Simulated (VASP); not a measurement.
# PbSO3 (P2_1/m) in VASP: notebook

The runs below take PbSO3 through single point, with r2SCAN.

All numbers are computed with VASP 6.6.1; they aren't measurements. Logs are shortened: lines on timing, memory, paths and dates and some standing lists are left out, and cuts for length are marked.

### 1 The cell of the first run

The structure is monoclinic, space group P2_1/m (No. 11). Conventional cell: a = 4.422 Å, b = 5.235 Å, c = 6.224 Å, α = 90.00°, β = 105.89°, γ = 90.00°. Within 3.7 Å of Pb (site symmetry m) lie 9 O at 2.55 to 2.81 Å and 7 S at 3.29 to 3.67 Å. S (site symmetry m) has 3 O at 1.53 Å within 2.0 Å. Within 2.0 Å of O (site symmetry m) lie 1 S at 1.53 Å. O (site symmetry 1) has 1 S at 1.53 Å within 2.0 Å.

### 2 Single point, r2SCAN

POSCAR reads:

```
PbSO3
1.0
    4.4216817100      0.0000000000      0.0197524300
    0.0000000000      5.2353274600      0.0000000000
   -1.7311408800      0.0000000000      5.9779496700
Pb S O
2 2 6
Direct
    0.6543959300      0.2500000000      0.2755505566
    0.3456040700      0.7500000000      0.7244494434
    0.0855060654      0.7500000000      0.1713037592
    0.9144939346      0.2500000000      0.8286962408
    0.7285354162      0.7500000000      0.1339856003
    0.2714645838      0.2500000000      0.8660143997
    0.1990979989      0.5204566485      0.3250396357
    0.8009020011      0.0204566485      0.6749603643
    0.8009020011      0.4795433515      0.6749603643
    0.1990979989      0.9795433515      0.3250396357
```

INCAR.step1 reads:

```
ALGO = Normal
EDIFF = 1E-4
ENCUT = 520
GGA = PE
ISMEAR = -1
LASPH = T
LCHARG = F
LREAL = F
LWAVE = T
NBANDS = 49
NELM = 80
PREC = Accurate
SIGMA = 0.02
```

INCAR.step2 reads:

```
ALGO = Normal
EDIFF = 1E-6
ENCUT = 520
ISIF = 2
ISMEAR = -1
ISTART = 1
LASPH = T
LCHARG = T
LELF = T
LMIXTAU = T
LREAL = F
LVHAR = T
LWAVE = F
METAGGA = R2SCAN
NBANDS = 49
NELM = 80
PREC = Accurate
SIGMA = 0.02
```

KPOINTS reads:

```
k-points
0
Gamma
  6 6 4
```

Potentials or basis: VASP PAW PBE potentials, release 64 (Pb_d, S, O).

The run is started by

```sh
> cat potpaw_PBE.64/Pb_d/POTCAR potpaw_PBE.64/S/POTCAR potpaw_PBE.64/O/POTCAR > POTCAR
> cp INCAR.step1 INCAR
> mpirun -np 1 vasp_std > vasp.out
> cp INCAR.step2 INCAR
> mpirun -np 1 vasp_std > vasp.out
```

OUTCAR:

```text
EDIFF = 1E-6
   ENCUT = 520
   ISIF = 2
   ISMEAR = -1
   ISTART = 1
   LASPH = T
   LREAL = F
   METAGGA = R2SCAN
   NELM = 80
   PREC = Accurate

 ion  position               nearest neighbor table
   1  0.654  0.250  0.276-   7 2.55  10 2.55   6 2.65   9 2.68   8 2.68  10 2.74   7 2.74   5 2.81
                             5 2.81   4 3.29   4 3.32   3 3.40   3 3.40
   2  0.346  0.750  0.724-   8 2.55   9 2.55   5 2.65   7 2.68  10 2.68   8 2.74   9 2.74   6 2.81
                             6 2.81   3 3.29   3 3.32   4 3.40   4 3.40
   3  0.086  0.750  0.171-   5 1.53   7 1.53  10 1.53   2 3.29   2 3.32   1 3.40   1 3.40
   4  0.914  0.250  0.829-   6 1.53   8 1.53   9 1.53   1 3.29   1 3.32   2 3.40   2 3.40
   5  0.729  0.750  0.134-   3 1.53   2 2.65   1 2.81   1 2.81
   6  0.271  0.250  0.866-   4 1.53   1 2.65   2 2.81   2 2.81
   7  0.199  0.520  0.325-   3 1.53   1 2.55   2 2.68   1 2.74
   8  0.801  0.020  0.675-   4 1.53   2 2.55   1 2.68   2 2.74
   9  0.801  0.480  0.675-   4 1.53   2 2.55   1 2.68   2 2.74
  10  0.199  0.980  0.325-   3 1.53   1 2.55   2 2.68   1 2.74

  LATTYP: Found a simple monoclinic cell.
 ALAT       =     4.4217258286
 B/A-ratio  =     1.1840009225
 C/A-ratio  =     1.4074962597
 COS(beta)  =    -0.2738655397

  Lattice vectors:

 A1 = (   4.4216817100,   0.0000000000,   0.0197524300)
 A2 = (   0.0000000000,   5.2353274600,   0.0000000000)
 A3 = (  -1.7311408800,   0.0000000000,   5.9779496700)

Analysis of symmetry for initial positions (statically):
=====================================================================
 Subroutine PRICEL returns:
 Original cell was already a primitive cell.

 Routine SETGRP: Setting up the symmetry group for a
 simple monoclinic supercell.

 Subroutine GETGRP returns: Found  4 space group operations
 (whereof  2 operations were pure point group operations)
 out of a pool of  4 trial point group operations.

The static configuration has the point symmetry S_2 .
 The point group associated with its full space group is C_2h.

Analysis of symmetry for dynamics (positions and initial velocities):
=====================================================================
 Subroutine PRICEL returns:
 Original cell was already a primitive cell.

 Routine SETGRP: Setting up the symmetry group for a
 simple monoclinic supercell.

 Subroutine GETGRP returns: Found  4 space group operations
 (whereof  2 operations were pure point group operations)
 out of a pool of  4 trial point group operations.

The dynamic configuration has the point symmetry S_2 .
 The point group associated with its full space group is C_2h.

 Subroutine INISYM returns: Found  4 space group operations
 (whereof  2 operations are pure point group operations),
 and found     1 'primitive' translations

----------------------------------------------------------------------------------------

                                     Primitive cell

  volume of cell :     138.5623

  direct lattice vectors                    reciprocal lattice vectors
     4.421681710  0.000000000  0.019752430     0.225866106  0.000000000  0.065408053
     0.000000000  5.235327460  0.000000000     0.000000000  0.191010019  0.000000000
    -1.731140880  0.000000000  5.977949670    -0.000746310  0.000000000  0.167065313

  length of vectors
     4.421725829  5.235327460  6.223562565     0.235146149  0.191010019  0.167066980

  position of ions in fractional coordinates (direct lattice)
     0.654395930  0.250000000  0.275550557
     0.345604070  0.750000000  0.724449443
     0.085506065  0.750000000  0.171303759
     0.914493935  0.250000000  0.828696241
     0.728535416  0.750000000  0.133985600
     0.271464584  0.250000000  0.866014400
     0.199097999  0.520456649  0.325039636
     0.800902001  0.020456649  0.674960364
     0.800902001  0.479543351  0.674960364
     0.199097999  0.979543351  0.325039636

  ion indices of the primitive-cell ions
   primitive index   ion index
                 1           1
                 2           2
                 3           3
                 4           4
                 5           5
                 6           6
                 7           7
                 8           8
                 9           9
                10          10

----------------------------------------------------------------------------------------

 KPOINTS: k-points

Automatic generation of k-mesh.
 Grid dimensions read from file:
 generate k-points for:    6    6    4

 Generating k-lattice:

  Cartesian coordinates                     Fractional coordinates (reciprocal lattice)
     0.037644351  0.000000000  0.010901342     0.166666667  0.000000000  0.000000000
     0.000000000  0.031835003  0.000000000     0.000000000  0.166666667  0.000000000
    -0.000186578  0.000000000  0.041766328     0.000000000  0.000000000  0.250000000

  Length of vectors
     0.039191025  0.031835003  0.041766745

  Shift w.r.t. Gamma in fractional coordinates (k-lattice)
     0.000000000  0.000000000  0.000000000

 Subroutine IBZKPT returns following result:
 ===========================================

 Found     56 irreducible k-points:

 Following reciprocal coordinates:
            Coordinates               Weight
  0.000000  0.000000  0.000000      1.000000
  0.166667  0.000000  0.000000      2.000000
  0.333333  0.000000  0.000000      2.000000
  0.500000  0.000000  0.000000      1.000000
  0.000000  0.166667  0.000000      2.000000
  0.166667  0.166667  0.000000      4.000000
[... 16 lines left out ...]
  0.000000  0.166667  0.250000      4.000000
  0.166667  0.166667  0.250000      4.000000
 [... further k-points ...]
   k-points           NKPTS =     56   k-points in BZ     NKDIM =     56   number of bands    NBANDS=     49
   number of dos      NEDOS =    301   number of ions     NIONS =     10
   total plane-waves  NPLWV =  69120
   dimension x,y,z NGX =    36 NGY =   40 NGZ =   48
   dimension x,y,z NGXF=    72 NGYF=   80 NGZF=   96
   ions per type =               2   2   6
   NGX,Y,Z   is equivalent  to a cutoff of  13.54, 12.70, 12.82 a.u.
   NGXF,Y,Z  is equivalent  to a cutoff of  27.07, 25.40, 25.64 a.u.
 SYSTEM =  unknown system
   PREC   = accura    normal or accurate (medium, high low for compatibility)
   ISTART =      1    job   : 0-new  1-cont  2-samecut
   ICHARG =      0    charge: 1-file 2-atom 10-const
   ISPIN  =      1    spin polarized calculation?
   LNONCOLLINEAR =      F non collinear calculations
   LSORBIT =      F    spin-orbit coupling
   LASPH  =      T    aspherical Exc in radial PAW
   ENCUT  =  520.0 eV  38.22 Ry    6.18 a.u.   8.22  9.73 11.57*2*pi/ulx,y,z
   NELM   =     80;   NELMIN=  2; NELMDL=  0     # of ELM steps
   EDIFF  = 0.1E-05   stopping-criterion for ELM
   LREAL  =      F    real-space projection
   EDIFFG = 0.1E-04   stopping-criterion for IOM
   NSW    =      0    number of steps for IOM
   IBRION =     -1    ionic relax: 0-MD 1-quasi-New 2-CG
   NFREE  =      0    steps in history (QN), initial steepest desc. (CG)
   ISIF   =      2    stress and relaxation
   ISYM   =      2    0-nonsym 1-usesym 2-fastsym
   POTIM  = 0.5000    time-step for ionic-motion
   TEBEG  =    0.0;   TEEND  =   0.0 temperature during run
   PSTRESS=    0.0 pullay stress
   NELECT =      76.0000    total number of electrons
   NUPDOWN=      -1.0000    fix difference up-down
   EMIN   =  10.00;   EMAX   =-10.00  energy-range for DOS
   EFERMI =   0.00;   METHOD = LEGACY
   ISMEAR =    -1;   SIGMA  =   0.02  broadening in eV -4-tet -1-fermi 0-gaus
   EFERMI_NEDOS =   21; number of points for ismear=-14 and -15
   IALGO  =     38    algorithm
   IMIX   =      4    mixing-type and parameters
     AMIX     =   0.40;   BMIX     =  1.00
     AMIX_MAG =   1.60;   BMIX_MAG =  1.00
  volume/ion in A,a.u.               =      13.86        93.51
  Fermi-wavevector in a.u.,A,eV,Ry     =   1.340081  2.532386 24.433571  1.795817
  Thomas-Fermi vector in A             =   2.468422
   LORBIT       =      0    0 simple, 1 ext, 2 COOP (PROOUT), +10 PAW based schemes
   METAGGA = R2SCAN    functional components
   LHFCALC =     F    Hartree Fock is set to
   AEXX    =    0.0000 exact exchange contribution
   IVDW    =     0    specifies the selected vdW correction
   LEPSILON=     F    determine dielectric tensor
   LRPA    =     F    only Hartree local field effects (RPA)
 non-spin polarized calculation
  energy-cutoff  :      520.00
  volume of cell :      138.56
 maximum number of plane-waves:      3768
 NGX is ok and might be reduce to    36
   NGX = 17   NGY = 19   NGZ = 23

 number of electron      75.9999989 magnetization

 Free energy of the ion-electron system (eV)
  ---------------------------------------------------
  ext. energy  EPLUGINS =         0.00000000
  ---------------------------------------------------
  free energy    TOTEN  =      -178.49190077 eV

  energy without entropy =     -178.49190077  energy(sigma->0) =     -178.49190077

 E-fermi :   5.2414     XC(G=0): -11.0483

 val. band max:        4.8366528786   @ k =   0.5000   0.0000   0.0000
 cond. band min:       8.8435526043   @ k =   0.5000   0.0000   0.0000
 fundamental gap:      4.0068997257
 Fermi energy:         5.2414025034

 k-point     1 :       0.0000    0.0000    0.0000
  band No.  band energies     occupation
      1     -19.2083      2.00000
      2     -18.9880      2.00000
      3     -15.7091      2.00000
      4     -15.6160      2.00000
      5     -15.5964      2.00000
      6     -15.5311      2.00000
[... 41 lines left out ...]
     48      13.3990      0.00000
     49      14.1533      0.00000

 k-point     2 :       0.1667    0.0000    0.0000
  band No.  band energies     occupation
      1     -19.1757      2.00000
      2     -18.9746      2.00000
      3     -15.7075      2.00000
      4     -15.6702      2.00000
      5     -15.6140      2.00000
      6     -15.5540      2.00000
[... 41 lines left out ...]
     48      13.5157      0.00000
     49      13.7831      0.00000

 k-point     3 :       0.3333    0.0000    0.0000
  band No.  band energies     occupation
      1     -19.1066      2.00000
      2     -18.9487      2.00000
      3     -15.7811      2.00000
      4     -15.6959      2.00000
      5     -15.6504      2.00000
      6     -15.6076      2.00000
[... 41 lines left out ...]
     48      13.4118      0.00000
     49      13.8028      0.00000

 k-point     4 :       0.5000    0.0000    0.0000
  band No.  band energies     occupation
      1     -19.0693      2.00000
      2     -18.9365      2.00000
      3     -15.8382      2.00000
      4     -15.6692      2.00000
      5     -15.6688      2.00000
      6     -15.6554      2.00000
[... 977 lines left out ...]
     48      12.9090      0.00000
     49      13.9480      0.00000

 k-point    23 :       0.0000    0.1667    0.2500
  band No.  band energies     occupation
      1     -19.1563      2.00000
      2     -19.0130      2.00000
      3     -15.7415      2.00000
      4     -15.6604      2.00000
      5     -15.5793      2.00000
      6     -15.5561      2.00000
[... 41 lines left out ...]
     48      12.9758      0.00000
     49      14.4035      0.00000

 k-point    24 :       0.1667    0.1667    0.2500
  band No.  band energies     occupation
      1     -19.1159      2.00000
      2     -19.0080      2.00000
      3     -15.7435      2.00000
      4     -15.6994      2.00000
      5     -15.6030      2.00000
      6     -15.5802      2.00000
[... 41 lines left out ...]
     48      13.1207      0.00000
     49      13.9828      0.00000

 [... further k-points ...]
[... 5 lines left out ...]
  --------------------------------------------------------------------------------------
  -------------------------------------------------------------------------------------
  Total        4.0205706      3.8635271      3.3038405      0.0000000      0.0000000      0.3253363
  in kB       46.4893248     44.6734511     38.2018690      0.0000000      0.0000000      3.7618207
  external PRESSURE =      43.1215483 kB  Pullay stress =       0.0000000 kB

 VOLUME and BASIS-vectors are now :
 -----------------------------------------------------------------------------
  energy-cutoff  :      520.00
  volume of cell :      138.56
      direct lattice vectors                 reciprocal lattice vectors
     4.421681710  0.000000000  0.019752430     0.225866106  0.000000000  0.065408053
     0.000000000  5.235327460  0.000000000     0.000000000  0.191010019  0.000000000
    -1.731140880  0.000000000  5.977949670    -0.000746310  0.000000000  0.167065313

 POSITION                                       TOTAL-FORCE (eV/Angst)
 -----------------------------------------------------------------------------------
      2.41651      1.30883      1.66015        -0.010970      0.000000      0.027078
      0.27403      3.92650      4.33755         0.010970     -0.000000     -0.027078
      0.08153      3.92650      1.02573        -0.036134      0.000000      0.093921
      2.60901      1.30883      4.97197         0.036134     -0.000000     -0.093921
      2.98940      3.92650      0.81535         0.065813      0.000000      0.010195
     -0.29886      1.30883      5.18235        -0.065813     -0.000000     -0.010195
      0.31766      2.72476      1.94700        -0.017199      0.070544     -0.058720
      2.37288      0.10710      4.05070         0.017199      0.070544      0.058720
      2.37288      2.51057      4.05070         0.017199     -0.070544      0.058720
      0.31766      5.12823      1.94700        -0.017199     -0.070544     -0.058720
 -----------------------------------------------------------------------------------
    total drift:                               -0.000000      0.000000      0.000000

  FREE ENERGIE OF THE ION-ELECTRON SYSTEM (eV)
  ---------------------------------------------------
  free  energy   TOTEN  =      -178.4919007728 eV

  energy  without entropy=     -178.4919007728  energy(sigma->0) =     -178.49190077
```

Wall time 18 min (1 thread of Intel Xeon Platinum 8259CL at 2.50GHz (Skylake/Cascade Lake), shared host); peak memory 0.47 GiB.

Results:

- Free energy: -178.4919 eV
- Pressure: 4.3 GPa
- Largest force: 0.101 eV/Å
- Band gap on the k mesh: 4.01 eV

Forces in eV/Å, atoms in the order of the input:
```
Pb  -0.011  0.000  0.027
Pb   0.011  0.000 -0.027
S   -0.036  0.000  0.094
S    0.036  0.000 -0.094
O    0.066  0.000  0.010
O   -0.066  0.000 -0.010
O   -0.017  0.071 -0.059
O    0.017  0.071  0.059
O    0.017 -0.071  0.059
O   -0.017 -0.071 -0.059
```

Stress tensor (GPa, compression positive):
```
4.65 0.00 0.38
0.00 4.47 0.00
0.38 0.00 3.82
```

Caveat: the cell stands under pressure; the PAW data sets were made with another functional, which shifts forces and pressure a little; spin-orbit coupling is left out, which moves the levels of the heavy elements. A k mesh can miss the band edges.

### 3 Single point, r2SCAN

This run uses another cell than the first one, of 14.15 Å³/atom.

POSCAR reads:

```
PbSO3
1.0
    4.4528213400      0.0000000000      0.0198915400
    0.0000000000      5.2721971700      0.0000000000
   -1.7433324200      0.0000000000      6.0200492900
Pb S O
2 2 6
Direct
    0.6514547918      0.2500000000      0.2760924729
    0.3485452082      0.7500000000      0.7239075271
    0.0860052489      0.7500000000      0.1721013586
    0.9139947511      0.2500000000      0.8278986414
    0.7311747097      0.7500000000      0.1336491572
    0.2688252903      0.2500000000      0.8663508428
    0.1985913634      0.5217300231      0.3251413727
    0.8014086366      0.0217300231      0.6748586273
    0.8014086366      0.4782699769      0.6748586273
    0.1985913634      0.9782699769      0.3251413727
```

INCAR.step1 reads:

```
PREC = Accurate ; ENCUT = 520
ISMEAR = -1 ; SIGMA = 0.02
LREAL = F ; LASPH = T
NELM = 60 ; NBANDS = 49
GGA = PE ; ALGO = Normal
EDIFF = 1E-4 ; LWAVE = T
LCHARG = F
```

INCAR.step2 reads:

```
PREC = Accurate ; ENCUT = 520
EDIFF = 1E-7 ; ISMEAR = -1
SIGMA = 0.02 ; LREAL = F
LASPH = T ; NELM = 60
ALGO = Normal ; ISIF = 2
LWAVE = F ; LCHARG = F
METAGGA = R2SCAN ; LMIXTAU = T
NBANDS = 49 ; ISTART = 1
```

KPOINTS reads:

```
regular mesh
0
Gamma
  6 6 4
```

Potentials or basis: VASP PAW PBE potentials, release 64 (Pb_d, S, O).

The run is started by

```sh
> cat potpaw_PBE.64/Pb_d/POTCAR potpaw_PBE.64/S/POTCAR potpaw_PBE.64/O/POTCAR > POTCAR
> cp INCAR.step1 INCAR
> mpirun -np 1 vasp_std > vasp.out
> cp INCAR.step2 INCAR
> mpirun -np 1 vasp_std > vasp.out
```

Run time: 9.4 min. Hardware: 1 thread of Intel Xeon 6975P-C (Granite Rapids), shared host; peak memory 0.48 GiB.

It converged, with:

| Quantity | Value |
| --- | --- |
| Free energy | -178.5643 eV |
| Pressure | 2.5 GPa |
| Largest force | 0.093 eV/Å |
| Band gap on the k mesh | 3.93 eV |

Forces on the atoms (eV/Å):
```
Pb  -0.009  0.000  0.026
Pb   0.009  0.000 -0.026
S   -0.035  0.000  0.086
S    0.035  0.000 -0.086
O    0.063  0.000  0.010
O   -0.063  0.000 -0.010
O   -0.017  0.064 -0.055
O    0.017  0.064  0.055
O    0.017 -0.064  0.055
O   -0.017 -0.064 -0.055
```

Stress tensor (GPa, compression positive):
```
2.70 0.00 0.21
0.00 2.59 0.00
0.21 0.00 2.27
```

Levels at points of the mesh, in eV from the valence-band top:
```tsv
k point	band 36	band 37	band 38	band 39	band 40	band 41
(0.00, 0.00, 0.00)	-1.54	-1.05	-0.72	4.83	4.89	5.26
(0.50, 0.00, 0.00)	-1.35	-0.58	0.00	3.93	4.36	4.87
(0.00, 0.50, 0.00)	-1.71	-0.62	-0.62	4.11	4.11	5.26
(0.50, 0.50, 0.00)	-1.59	-0.29	-0.29	4.37	4.37	5.40
(0.00, 0.00, 0.50)	-1.56	-1.42	-1.03	4.53	4.79	5.34
(0.50, 0.00, 0.50)	-1.54	-0.96	-0.63	4.21	4.42	4.94
(0.00, 0.50, 0.50)	-1.91	-0.95	-0.95	4.29	4.29	5.94
(0.50, 0.50, 0.50)	-1.37	-0.95	-0.95	4.89	4.89	5.32
```

Caveat: the PAW data sets were made with another functional, which shifts forces and pressure a little; spin-orbit coupling is left out, which moves the levels of the heavy elements. A k mesh can miss the band edges.
